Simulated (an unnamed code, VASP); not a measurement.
# Cross-check of HfO2 between VASP and the unnamed code, part 2 of 2

One calculation is typed for both programs; each brings its own data sets. How far apart do they land? The structure shown is the end of the unnamed-code relaxation below.

VASP 6.6.1 and the unnamed code.

So far. Step 3 (VASP: single point, PBEsol, pair 1): The run ends at a pressure of -0.84 GPa, with forces up to 0.034 eV/Å.

### Step 6. VASP: single point, PBEsol, pair 2

Level of this step: PBEsol; plane waves and PAW (O, Hf_pv) (VASP).

The same cell, functional and mesh now go to VASP, with its own data sets.

File INCAR:

```
SYSTEM = HfO2
PREC = Accurate
ENCUT = 600
EDIFF = 1E-06
NELM = 120
ISMEAR = 0
SIGMA = 0.01
LREAL = .FALSE.
ALGO = Normal
GGA = PS
NBANDS = 17
LASPH = .TRUE.
LORBIT = 11
LWAVE = .FALSE.
LCHARG = .FALSE.
ISIF = 2
GGA_COMPAT = .FALSE.
EFERMI = MIDGAP
KPAR = 2
```

File POSCAR:

```
HfO2
1.0
   -0.0207932483      2.5178251562      2.5240762479
    2.5178251562     -0.0207932483      2.5240762479
    2.4970319079      2.4970319079      0.0000000000
O Hf
2 1
Direct
    0.2513251620      0.2513251620      0.2486748380
    0.7486748380      0.7486748380      0.7513251620
    0.0000000000      0.0000000000      0.0000000000
```

File KPOINTS:

```
Automatic mesh
0
Gamma
8 8 8
0 0 0
```

The projector-augmented-wave data sets are O and Hf_pv (PBE family, release 64).

Command:

```sh
> mpirun -np 2 vasp_std
```

Numbers of over 12 decimals in the logs are rounded to 6 here.

The log of the run:

```text
[banner, memory and clock lines left out]
running    2 mpi-ranks, on    1 nodes
[...]
[... a notice as in an earlier step ...]

 LDA part: xc-table for (Slater+PW92), standard interpolation
 POSCAR, INCAR and KPOINTS ok, starting setup
[...]
entering main loop
       N       E                     dE             d eps       ncg     rms          rms(c)
DAV:   1     0.103052222106E+03    0.10305E+03   -0.13833E+04  3230   0.144E+03
DAV:   2    -0.327036858416E+02   -0.13576E+03   -0.13172E+03  4303   0.314E+02
DAV:   3    -0.368379361947E+02   -0.41343E+01   -0.41259E+01  3687   0.504E+01
DAV:   4    -0.368617252893E+02   -0.23789E-01   -0.23784E-01  4282   0.422E+00
[...]
DAV:  11    -0.316366116895E+02    0.87472E-05   -0.15621E-04  3770   0.106E-01    0.148E-01
DAV:  12    -0.316366158890E+02   -0.41995E-05   -0.24446E-05  3577   0.363E-02    0.357E-02
DAV:  13    -0.316366163485E+02   -0.45947E-06   -0.72286E-07  2856   0.749E-03
   1 F= -.31636616E+02 E0= -.31636616E+02  d E =0.000000E+00
```

Hardware: 2 MPI ranks of Intel Xeon Platinum 8259CL at 2.50GHz (Skylake/Cascade Lake), shared host.

Parts of OUTCAR (step 6):

```text
  Total       -0.5768371     -0.5768371     -0.8150809      0.2265412      0.0000000     -0.0000000
  in kB      -28.8808377    -28.8808377    -40.8091288     11.3423699      0.0000000     -0.0000000
  external PRESSURE =     -32.8569347 kB  Pullay stress =       0.0000000 kB

 POSITION                                       TOTAL-FORCE (eV/Angst)
 -----------------------------------------------------------------------------------
      1.24852      1.24852      1.26873        -0.000000     -0.000000     -0.008623
      3.74555      3.74555      3.77942         0.000000      0.000000      0.008623
      0.00000      0.00000      0.00000         0.000000      0.000000      0.000000
 -----------------------------------------------------------------------------------
    total drift:                               -0.000000     -0.000000     -0.000000

  FREE ENERGIE OF THE ION-ELECTRON SYSTEM (eV)
  ---------------------------------------------------
  free  energy   TOTEN  =       -31.6366163485 eV

  energy  without entropy=      -31.6366163485  energy(sigma->0) =      -31.63661635

[... 1 part as in an earlier step ...]

[... 2 further parts left out ...]
[key lines of the parts left out:]
E-fermi :   6.1478
```

The run ends at a pressure of -3.29 GPa, with forces up to 0.0086 eV/Å.

### Step 7. Side by side

What differs besides the data sets and the points named for the pairs above, as far as they apply: the data sets hold 38 valence electrons in the unnamed code (on its PAW soft_1 files) and 22 in VASP. Total energies have different zeros and are not compared.

Both answers:

```
              quantity  unnamed  VASP  difference
        pressure (GPa)    0.78  -3.29       +4.07
gap on the k mesh (eV)   3.686  3.710      -0.024
```

The largest component of a force difference here is 8 meV/Å. A gap on the mesh is an upper bound, since the band edges may lie between its points; neither run holds spin-orbit coupling, which can move the band edges of a compound of Hf.

### Step 8. The unnamed code: relaxation, PBEsol

This run makes the geometry at which the two programs are then compared. The cell compared in this pair holds 32.19 Å³, against 32.00 Å³ for the pair before.

The structure compared here is the end of the unnamed-code relaxation.

File input.yaml:

```yaml
crystal:
  lattice:
    - [0.0126112723, 2.5348657247, 2.5222544525]
    - [2.5348657247, 0.0126112723, 2.5222544525]
    - [2.547476997, 2.547476997, 0.0]
  atoms:
    - { symbol: O, position: [0.25, 0.25, 0.25] }
    - { symbol: O, position: [0.75, 0.75, 0.75] }
    - { symbol: Hf, position: [0.0, 0.0, 0.0] }
  conventional_axes: [[0, 0, 1], [1, -1, 0], [1, 1, -1]]
kpoints:
  mp_grid: { grid: [8, 8, 8] }
hamiltonian:
  xc: pbesol
  pseudopotentials: { kind: paw, paw: { folder: soft_1 }, xc_functional: pbe }
scf:
  occupations: { method: fixed }
output:
  forces: true
  stress: true
  eigenvalues: true
relax:
  adjacent_minimum: "off"
  f_tol: 0.001
  max_steps: 60
  cell: { stress_tol: 0.01, fix: [a, angles] }
```

Command:

```sh
> dft run input.yaml --threads 4 --pin off --max-ram 10240MiB --backend cpu --events-out ev --progress --plain --runs-dir out
```

The log of the run:

```text
[...]
Crystal: 3 atoms, lattice volume = 32.413 Å³
Basis set: ecut = 420 eV, 619 PW (Γ), exchange–correlation on 48×48×50 points (8 copies of the dense FFT grid, shifted against one another)
Bands: 23, of which v1, the nominal top of the filled ones, is band 19 counted from 1 (18 counted from 0)
Symmetry: 8 space group operations
[...]
k-points: 95 of 512
[...]
--- Relaxed structure (5 steps of the walk, 5 accepted, 2 SCFs on fresh bases) ---
[...]
cell:  # Å, volume = 32.1868 Å³
    - [0.020623, 2.526854, 2.520675]
    - [2.526854, 0.020623, 2.520675]
    - [2.547476997, 2.547476997, 0.0]
  atoms:
    - { symbol: O, position: [0.248736, 0.248736, 0.251264] }
    - { symbol: O, position: [0.751264, 0.751264, 0.748736] }
    - { symbol: Hf, position: [1.146278398053369e-19, 1.14627839805337e-19, -1.146278398053369e-19] }
[key lines of the parts left out:]
SCF converged after 6 iterations
Free energy (F): -16725.848442 eV
Fermi energy:    14.928080 eV
P = ⅓ Tr σ = -0.7571 GPa (-7.571 kbar)
```

It took 5.9 s on 4 threads of Arm Neoverse V2, shared host; peak memory 0.39 GiB.

### Step 9. VASP: single point, PBEsol, pair 3

The same cell, functional and mesh now go to VASP, with its own data sets.

INCAR is that of step 6.

File POSCAR:

```
HfO2
1.0
    0.0206234858      2.5268535112      2.5206750311
    2.5268535112      0.0206234858      2.5206750311
    2.5474769970      2.5474769970      0.0000000000
O Hf
2 1
Direct
    0.2487356204      0.2487356204      0.2512643796
    0.7512643796      0.7512643796      0.7487356204
    0.0000000000      0.0000000000      0.0000000000
```

KPOINTS is that of step 6.

Command:

```sh
> mpirun -np 2 vasp_std
```

The log of the run:

```text
[... set-up lines as in an earlier step ...]
 entering main loop
       N       E                     dE             d eps       ncg     rms          rms(c)
DAV:   1     0.101490389605E+03    0.10149E+03   -0.13824E+04  3230   0.143E+03
DAV:   2    -0.326728084197E+02   -0.13416E+03   -0.13006E+03  4260   0.316E+02
DAV:   3    -0.368415785966E+02   -0.41688E+01   -0.41553E+01  3751   0.504E+01
DAV:   4    -0.368666863471E+02   -0.25108E-01   -0.25100E-01  4331   0.424E+00
[...]
DAV:  11    -0.316324876411E+02    0.96671E-05   -0.15709E-04  3660   0.106E-01    0.152E-01
DAV:  12    -0.316324918297E+02   -0.41886E-05   -0.25121E-05  3582   0.367E-02    0.347E-02
DAV:  13    -0.316324922955E+02   -0.46573E-06   -0.72892E-07  2925   0.750E-03
   1 F= -.31632492E+02 E0= -.31632492E+02  d E =0.000000E+00
```

Parts of OUTCAR (step 9):

```text
  Total       -1.0352417     -1.0352417     -0.8032818     -0.2219884      0.0000000      0.0000000
  in kB      -51.5316794    -51.5316794    -39.9853064    -11.0500144      0.0000000      0.0000000
  external PRESSURE =     -47.6828884 kB  Pullay stress =       0.0000000 kB

 POSITION                                       TOTAL-FORCE (eV/Angst)
 -----------------------------------------------------------------------------------
      1.27374      1.27374      1.25396         0.000000      0.000000      0.008455
      3.82122      3.82122      3.78739        -0.000000     -0.000000     -0.008455
      0.00000      0.00000      0.00000         0.000000      0.000000      0.000000
 -----------------------------------------------------------------------------------
    total drift:                                0.000000      0.000000      0.000000

  FREE ENERGIE OF THE ION-ELECTRON SYSTEM (eV)
  ---------------------------------------------------
  free  energy   TOTEN  =       -31.6324922955 eV

  energy  without entropy=      -31.6324922955  energy(sigma->0) =      -31.63249230

[... 1 part as in an earlier step ...]

[... 2 further parts left out ...]
[key lines of the parts left out:]
E-fermi :   6.0947
```

The run ends at a pressure of -4.77 GPa, with forces up to 0.0085 eV/Å.

### Step 10. Comparison

What differs besides the data sets and the points named for the pairs above, as far as they apply: the data sets hold 38 valence electrons in the unnamed code (on its PAW soft_1 files) and 22 in VASP. Total energies have different zeros and are not compared.

Compared:

```
              quantity  unnamed  VASP  difference
        pressure (GPa)   -0.76  -4.77       +4.01
gap on the k mesh (eV)   3.664  3.686      -0.022
```

The largest component of a force difference here is 9 meV/Å. A gap on the mesh is an upper bound, since the band edges may lie between its points; neither run holds spin-orbit coupling, which can move the band edges of a compound of Hf.

### Step 11. Results

| Quantity | Value |
| --- | --- |
| r.m.s. force difference (single point, PBEsol, pair 1) | 16 meV/Å |
| difference in pressure (single point, PBEsol, pair 1) | 4.1 GPa |
| difference in pressure (single point, PBEsol, pair 2) | 4.1 GPa |
| difference in pressure (single point, PBEsol, pair 3) | 4.0 GPa |

In words: The difference in pressure is 4.1 GPa (single point, PBEsol, pair 1), beyond the 1 GPa picked in this series as the mark of a large difference. The data sets hold unlike numbers of valence electrons (38 in the unnamed code and 22 in VASP), so part of the differences may come from the potentials. By the marks of this series, far apart in the single point, PBEsol, pair 1 pair: the r.m.s. force difference, 16 meV/Å and the difference in pressure, 4.1 GPa. What causes the difference of the single point, PBEsol, pair 1 pair stays open here. What causes the difference of the single point, PBEsol, pair 2 pair stays open here. What causes the difference of the single point, PBEsol, pair 3 pair stays open here. 13 further pairs of this series are not shown here. Such differences can come from data sets, numerical settings and the points named under the comparisons, not from the functional's error against experiment.

[Lines on the potential files, build, host, timing and source positions are cut from VASP's logs without a mark.]

[Logs are printed without paths, hosts, clocks, repeated set-up lines and the standing remarks that a program may print on its own settings, such as how far it seeks lower states.]

[Hosts, paths, dates, database ids (printed as entryN), source tags and the programs' standing remarks are cut or masked in the printed files.]

[VASP runs that did not converge can be left out without a line of their own.]
